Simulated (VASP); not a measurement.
# LaC2: cell size against the level of theory, part 2 of 4

How close do the usual functionals, with and without dispersion, come to the cell of LaC2? LASPH is on for some levels and off for others; the table marks which. The start is a cell from a database of measured crystal structures.

VASP 6.6.1, plane waves and PAW; the level of theory is named at each step.

Still holding for the runs below: This run has no spin polarisation. Its electron count is odd, so without a moment it is a metal by construction.

So far. Step 2 (Relaxation with LDA): It ends with a largest force of 0.007 eV/Å and a pressure of -0.06 GPa. The volume lies -4.7 % from that of the database's start, which holds the thermal and zero-point expansion of its experiment. LDA is known to overbind. The conventional cell has a = 3.861 and c = 6.504 Å.

**3. Relaxation with PBEsol**

This step: PBEsol; plane waves and PAW (La, C) (VASP 6.6.1).

PBEsol restores the gradient expansion of exchange and is tuned for the cells of solids.

INCAR reads:

```
SYSTEM = LaC2
PREC = Accurate
ENCUT = 560
EDIFF = 1E-06
NELM = 100
ISMEAR = -1
SIGMA = 0.05
LREAL = .FALSE.
ALGO = Normal
GGA = PS
NBANDS = 15
LORBIT = 11
LWAVE = .FALSE.
LCHARG = .FALSE.
KPAR = 4
IBRION = 2
NSW = 60
ISIF = 3
EDIFFG = -0.01
```

POSCAR reads:

```
LaC2
1.0
   -1.9670000000      1.9670000000      3.2860000000
    1.9670000000     -1.9670000000      3.2860000000
    1.9670000000      1.9670000000     -3.2860000000
La C
1 2
Direct
    0.0000000000      0.0000000000      0.0000000000
    0.4030000000      0.4030000000      0.0000000000
    0.5970000000      0.5970000000      0.0000000000
```

KPOINTS reads:

```
Automatic mesh
0
Gamma
10 10 10
0 0 0
```

The projector-augmented-wave data sets are La and C (PBE family, release 64).

The run is started by

```bash
$ mpirun -np 4 vasp_std
```

Output:

```text
[banner, memory and clock lines left out]
running    4 mpi-ranks, on    1 nodes
 distrk:  each k-point on    1 cores,    4 groups
 distr:  one band on    1 cores,    1 groups

 POSCAR found type information on POSCAR LaC
 POSCAR found :  2 types and       3 ions
 [... a notice as in an earlier step ...]

 LDA part: xc-table for (Slater+PW92), standard interpolation
 POSCAR, INCAR and KPOINTS ok, starting setup
 FFT: planning ... GRIDC
 FFT: planning ... GRID_SOFT
 FFT: planning ... GRID
 WAVECAR not read
 entering main loop
       N       E                     dE             d eps       ncg     rms          rms(c)
DAV:   1     0.163350435985E+03    0.16335E+03   -0.75045E+03  3124   0.180E+03
DAV:   2    -0.715446401872E+00   -0.16407E+03   -0.15652E+03  4321   0.259E+02
DAV:   3    -0.263961065236E+02   -0.25681E+02   -0.24592E+02  5110   0.130E+02
DAV:   4    -0.275530187314E+02   -0.11569E+01   -0.11542E+01  4911   0.282E+01
DAV:   5    -0.276260860046E+02   -0.73067E-01   -0.73027E-01  4771   0.588E+00    0.825E+00
DAV:   6    -0.250710635781E+02    0.25550E+01   -0.99397E+00  4798   0.185E+01    0.381E+00
DAV:   7    -0.250045776342E+02    0.66486E-01   -0.11401E+00  4807   0.694E+00    0.203E+00
DAV:   8    -0.249919551570E+02    0.12622E-01   -0.22982E-01  5375   0.472E+00    0.464E-01
DAV:   9    -0.249874576016E+02    0.44976E-02   -0.36501E-02  5254   0.151E+00    0.162E-01
DAV:  10    -0.249878404332E+02   -0.38283E-03   -0.37098E-03  4861   0.599E-01    0.618E-02
DAV:  11    -0.249879946890E+02   -0.15426E-03   -0.46450E-04  4960   0.165E-01    0.387E-02
DAV:  12    -0.249880479236E+02   -0.53235E-04   -0.26097E-04  4983   0.125E-01    0.137E-02
DAV:  13    -0.249880544241E+02   -0.65005E-05   -0.39967E-05  5329   0.473E-02    0.607E-03
DAV:  14    -0.249880548439E+02   -0.41981E-06   -0.66612E-06  4851   0.188E-02
   1 F= -.24988055E+02 E0= -.24983135E+02  d E =-.249881E+02
 curvature:   0.00 expect dE= 0.000E+00 dE for cont linesearch  0.000E+00
 trial: gam= 0.00000 g(F)=  0.210E+00 g(S)=  0.344E-01 ort = 0.000E+00 (trialstep = 0.100E+01)
 search vector abs. value=  0.245E+00
 bond charge predicted
       N       E                     dE             d eps       ncg     rms          rms(c)
DAV:   1    -0.247477914982E+02    0.24026E+00   -0.36617E+01  3060   0.609E+01    0.264E+00
DAV:   2    -0.246409090984E+02    0.10688E+00   -0.15782E+00  4782   0.147E+01    0.156E+00
DAV:   3    -0.245931564445E+02    0.47753E-01   -0.26349E-01  4131   0.380E+00    0.743E-01
DAV:   4    -0.245909031669E+02    0.22533E-02   -0.53145E-02  5277   0.209E+00    0.407E-01
DAV:   5    -0.245887881231E+02    0.21150E-02   -0.69665E-03  4276   0.665E-01    0.124E-01
DAV:   6    -0.245888734012E+02   -0.85278E-04   -0.33025E-03  5178   0.521E-01    0.661E-02
DAV:   7    -0.245888095385E+02    0.63863E-04   -0.30291E-04  5077   0.118E-01    0.235E-02
DAV:   8    -0.245888064340E+02    0.31045E-05   -0.95176E-05  5581   0.726E-02    0.678E-03
DAV:   9    -0.245888088714E+02   -0.24373E-05   -0.10522E-05  4862   0.236E-02    0.689E-03
DAV:  10    -0.245888085024E+02    0.36894E-06   -0.15243E-06  3199   0.128E-02
   2 F= -.24588809E+02 E0= -.24584257E+02  d E =0.399246E+00
[... from here on, the cycles between the ionic steps are left out ...]
   3 F= -.25006006E+02 E0= -.25001103E+02  d E =-.179507E-01
   4 F= -.25006118E+02 E0= -.25001211E+02  d E =-.180636E-01
   5 F= -.25015575E+02 E0= -.25010827E+02  d E =-.945679E-02
   6 F= -.25017360E+02 E0= -.25012566E+02  d E =-.112416E-01
   7 F= -.25017489E+02 E0= -.25012701E+02  d E =-.128597E-03
   8 F= -.25017508E+02 E0= -.25012717E+02  d E =-.147688E-03
   9 F= -.25017527E+02 E0= -.25012748E+02  d E =-.187951E-04
 trial-energy change:   -0.000019  1 .order   -0.000016   -0.000211    0.000179
 step:   0.2050(harm=  0.2050)  dis= 0.00008  next Energy=   -25.017565 (dE=-0.568E-04)
 bond charge predicted
       N       E                     dE             d eps       ncg     rms          rms(c)
DAV:   1    -0.250176488047E+02   -0.12210E-03   -0.36288E-03  4597   0.112E+00    0.416E-02
DAV:   2    -0.250175841515E+02    0.64653E-04   -0.15883E-04  4984   0.132E-01    0.206E-02
DAV:   3    -0.250175657054E+02    0.18446E-04   -0.46796E-05  5181   0.723E-02    0.640E-03
DAV:   4    -0.250175650297E+02    0.67573E-06   -0.41991E-06  4633   0.173E-02
  10 F= -.25017565E+02 E0= -.25012781E+02  d E =-.572775E-04
 curvature:  -0.20 expect dE=-0.162E-05 dE for cont linesearch -0.491E-08
 trial: gam= 0.05182 g(F)=  0.149E-06 g(S)=  0.813E-05 ort =-0.515E-05 (trialstep = 0.345E+00)
 search vector abs. value=  0.106E-04
 reached required accuracy - stopping structural energy minimisation
```

Elapsed: 2.5 min, on 4 MPI ranks of Intel Xeon Platinum 8488C (Sapphire Rapids), shared host; peak memory 1.2 GiB.

Parts of OUTCAR (step 3):

```text
The static configuration has the point symmetry D_4h.

 Found    102 irreducible k-points:

   NELECT =      19.0000    total number of electrons

 E-fermi :   7.4086

 k-point     1 :       0.0000    0.0000    0.0000
  band No.  band energies     occupation
    ...
      7       2.6233      2.00000
      8       4.3013      2.00000
      9       4.3013      2.00000
     10       7.3074      1.76690
     11       7.3074      1.76690
     12       7.9679      0.00003
     13       9.5655      0.00000
     14      10.2627      0.00000
     15      10.2655      0.00000

 k-point     2 :       0.1000   -0.0000    0.0000
  band No.  band energies     occupation
    ...
      7       3.1486      2.00000
      8       4.1188      2.00000
      9       4.1204      2.00000
     10       7.3450      1.56252
     11       7.4487      0.61918
     12       8.1271      0.00000
     13       9.6997      0.00000
     14      10.2648      0.00000
     15      10.2792      0.00000

  Total       -0.0122267     -0.0122267     -0.0143749      0.0000000      0.0000000      0.0000000
  in kB       -0.3965990     -0.3965990     -0.4662834      0.0000000      0.0000000      0.0000000
  external PRESSURE =      -0.4198271 kB  Pullay stress =       0.0000000 kB

  energy-cutoff  :      560.00
  volume of cell :       49.39
      direct lattice vectors                 reciprocal lattice vectors
    -1.944300602  1.944300602  3.266478139     0.000000000  0.257161881  0.153070059
     1.944300602 -1.944300602  3.266478139     0.257161881  0.000000000  0.153070059
     1.944300602  1.944300602 -3.266478139     0.257161881  0.257161881  0.000000000

 POSITION                                       TOTAL-FORCE (eV/Angst)
 -----------------------------------------------------------------------------------
      0.00000      0.00000     -0.00000        -0.000000     -0.000000     -0.000000
      0.00000      0.00000      2.61805        -0.000000     -0.000000      0.001243
      0.00000      0.00000      3.91491         0.000000      0.000000     -0.001243
 -----------------------------------------------------------------------------------
    total drift:                               -0.000000      0.000000     -0.000000

  FREE ENERGIE OF THE ION-ELECTRON SYSTEM (eV)
  ---------------------------------------------------
  free  energy   TOTEN  =       -25.0175650297 eV

  energy  without entropy=      -25.0079965728  energy(sigma->0) =      -25.01278080

 total charge
# of ion       s       p       d       f       tot
--------------------------------------------------
    1        2.026   5.670   0.670   0.165   8.531
    2        0.916   1.567   0.000   0.000   2.482
    3        0.916   1.567   0.000   0.000   2.482
--------------------------------------------------
tot          3.857   8.804   0.670   0.165  13.496

[... 8 parts as in an earlier step ...]

[... 5 further parts left out ...]
```

CONTCAR:

```
LaC2
   1.00000000000000
    -1.9443006019967204    1.9443006019967204    3.2664781394737581
     1.9443006019967204   -1.9443006019967204    3.2664781394737581
     1.9443006019967204    1.9443006019967204   -3.2664781394737581
  La              C
     1     2
Direct
     0.0000000000000000    0.0000000000000000    0.0000000000000000
     0.4007450245070187    0.4007450245070187    0.0000000000000000
     0.5992549754929812    0.5992549754929812    0.0000000000000000
```

The PAW data sets were made with PBE, which is usual practice but a small mismatch for other functionals.

Relaxation path:

```
step  energy less that of the first step (eV)  largest force (eV/Å)  pressure (GPa)  volume (Å³)
   1                                   0.0000                1.4764           -0.99        50.86
   2                                   0.3992                5.2633           -8.65        50.08
   3                                  -0.0180                0.1649           -2.84        50.74
   4                                  -0.0181                0.0631           -2.72        50.74
   5                                  -0.0275                0.0459            1.06        48.92
   6                                  -0.0293                0.0472           -0.07        49.42
   7                                  -0.0294                0.0902            0.10        49.38
   8                                  -0.0295                0.0525            0.05        49.40
   9                                  -0.0295                0.0475           -0.12        49.39
  10                                  -0.0295                0.0012           -0.04        49.39
```

```
conventional cell, symmetrised  before  after  change
                         a (Å)   3.934  3.889  -1.2 %
                         b (Å)   3.934  3.889  -1.2 %
                         c (Å)   6.572  6.533  -0.6 %
              volume (Å³/atom)   16.95  16.46  -2.9 %
```

The atoms that moved most (Å, as changes of fractional coordinates times the final cell):

```
atom     dx     dy      dz  length
  C2  0.000  0.000  -0.015   0.015
  C3  0.000  0.000   0.015   0.015
```

Final coordinates:

```cif
data_structure
_symmetry_space_group_name_H-M 'P 1'
_symmetry_Int_Tables_number 1
_cell_length_a 4.2697
_cell_length_b 4.2697
_cell_length_c 4.2697
_cell_angle_alpha 125.823
_cell_angle_beta 125.823
_cell_angle_gamma 80.180
_cell_volume 49.39
loop_
_atom_site_label
_atom_site_type_symbol
_atom_site_fract_x
_atom_site_fract_y
_atom_site_fract_z
_atom_site_occupancy
La1 La 0.00000 0.00000 0.00000 1
C2 C 0.40075 0.40075 0.00000 1
C3 C 0.59925 0.59925 0.00000 1
```

This step gave:

* free energy (TOTEN): -25.02 eV
* energy at zero smearing: -25.01 eV
* Fermi energy: 7.409 eV
* pressure: -0.04198 GPa
* SCF cycles over all ionic steps: 71

It ends at 16.46 Å³/atom, -2.9 % from the start, with -0.04 GPa left. The conventional cell has a = 3.889 and c = 6.533 Å.

**4. Relaxation with r2SCAN**

This step: r2SCAN; plane waves and PAW (La, C) (VASP 6.6.1).

r2SCAN adds the kinetic-energy density, costs more than a GGA and is run with LASPH.

INCAR: that of step 3 with these lines changed.

```diff
@@ -9,3 +9,4 @@
 ALGO = Normal
-GGA = PS
+METAGGA = R2SCAN
+LASPH = .TRUE.
 NBANDS = 15
```

POSCAR is that of step 3.

KPOINTS is that of step 3.

The run is started by

```bash
$ mpirun -np 4 vasp_std
```

Output:

```text
[banner, memory and clock lines left out]
running    4 mpi-ranks, on    1 nodes
[...]
[... a notice as in an earlier step ...]

 LDA part: xc-table for (None), standard interpolation
 POSCAR, INCAR and KPOINTS ok, starting setup
[...]
entering main loop
       N       E                     dE             d eps       ncg     rms          rms(c)
DAV:   1     0.140683804137E+03    0.14068E+03   -0.77608E+03  3116   0.184E+03
DAV:   2    -0.289367627359E+02   -0.16962E+03   -0.16246E+03  4316   0.272E+02
DAV:   3    -0.566957825025E+02   -0.27759E+02   -0.26808E+02  5213   0.136E+02
DAV:   4    -0.579148877752E+02   -0.12191E+01   -0.12159E+01  4804   0.293E+01
[...]
DAV:  32    -0.506278579015E+02    0.21006E-04   -0.53744E-04  4617   0.232E-01    0.160E-03
DAV:  33    -0.506278078489E+02    0.50053E-04   -0.47486E-05  5615   0.523E-02    0.439E-03
DAV:  34    -0.506278082044E+02   -0.35554E-06   -0.11427E-06  3073   0.776E-03
   1 F= -.50627808E+02 E0= -.50623121E+02  d E =-.506278E+02
[... from here on, the cycles between the ionic steps are left out ...]
   2 F= -.50368703E+02 E0= -.50364206E+02  d E =0.259105E+00
   3 F= -.50634905E+02 E0= -.50630236E+02  d E =-.709631E-02
   4 F= -.50634973E+02 E0= -.50630305E+02  d E =-.716499E-02
   5 F= -.50634974E+02 E0= -.50630306E+02  d E =-.716598E-02
   6 F= -.50635849E+02 E0= -.50631177E+02  d E =-.874317E-03
 trial-energy change:   -0.000874  1 .order   -0.000925   -0.001684   -0.000167
 step:   0.9406(harm=  0.9134)  dis= 0.00131  next Energy=   -50.635860 (dE=-0.886E-03)
 reached required accuracy - stopping structural energy minimisation
```

Wall time 6.3 min (4 MPI ranks); peak memory 1.2 GiB; 25 min of CPU time.

Parts of OUTCAR (step 4):

```text
  Total        0.0205963      0.0205963     -0.0141632      0.0000000      0.0000000      0.0000000
  in kB        0.6442449      0.6442449     -0.4430197      0.0000000      0.0000000      0.0000000
  external PRESSURE =       0.2818234 kB  Pullay stress =       0.0000000 kB

 POSITION                                       TOTAL-FORCE (eV/Angst)
 -----------------------------------------------------------------------------------
      0.00000      0.00000      0.00000        -0.000000     -0.000000      0.000000
      0.00000      0.00000      2.64177         0.000000      0.000000     -0.006923
      0.00000      0.00000      3.93139         0.000000      0.000000      0.006923
 -----------------------------------------------------------------------------------
    total drift:                               -0.000000     -0.000000     -0.000000

  FREE ENERGIE OF THE ION-ELECTRON SYSTEM (eV)
  ---------------------------------------------------
  free  energy   TOTEN  =       -50.6358485060 eV

  energy  without entropy=      -50.6265046523  energy(sigma->0) =      -50.63117658

[... 2 parts as in an earlier step ...]

[... 2 further parts left out ...]
[key lines of the parts left out:]
E-fermi :   7.4672
```

Step by step:

```
step  energy less that of the first step (eV)  largest force (eV/Å)  pressure (GPa)  volume (Å³)
   1                                   0.0000                0.9646            1.74        50.86
   2                                   0.2591                4.5084           -7.66        52.22
   3                                  -0.0071                0.0803            0.15        51.03
   4                                  -0.0072                0.0002            0.28        51.01
   5                                  -0.0072                0.0159            0.30        51.01
   6                                  -0.0080                0.0069            0.03        51.22
```

```
conventional cell, symmetrised  before  after  change
                         a (Å)   3.934  3.948  +0.4 %
                         b (Å)   3.934  3.948  +0.4 %
                         c (Å)   6.572  6.573  +0.0 %
              volume (Å³/atom)   16.95  17.07  +0.7 %
```

Final coordinates:

```xyz
3
Lattice="-1.9739 1.9739 3.2866 1.9739 -1.9739 3.2866 1.9739 1.9739 -3.2866" Properties=species:S:1:pos:R:3 pbc="T T T"
La    0.0000    0.0000    0.0000
C     0.0000    0.0000    2.6418
C     0.0000    0.0000    3.9314
```

It ends at 17.07 Å³/atom, +0.7 % from the start, with 0.03 GPa left. The conventional cell has a = 3.948 and c = 6.573 Å.

(Part 2 of 4 ends here.)

[Lines on the potential files, build, host, timing and source positions are cut from VASP's logs without a mark.]

[Logs are printed without paths, hosts, clocks, repeated set-up lines and the standing remarks that a program may print on its own settings, such as how far it seeks lower states.]

[Hosts, paths, dates, database ids (printed as entryN), source tags and the programs' standing remarks are cut or masked in the printed files.]

[A measured line is paired with the nearest computed mode of its activity, which favours agreement.]

[In band tables of VASP the shares of atoms and orbitals are scaled to a sum of 1 inside the atoms' spheres.]
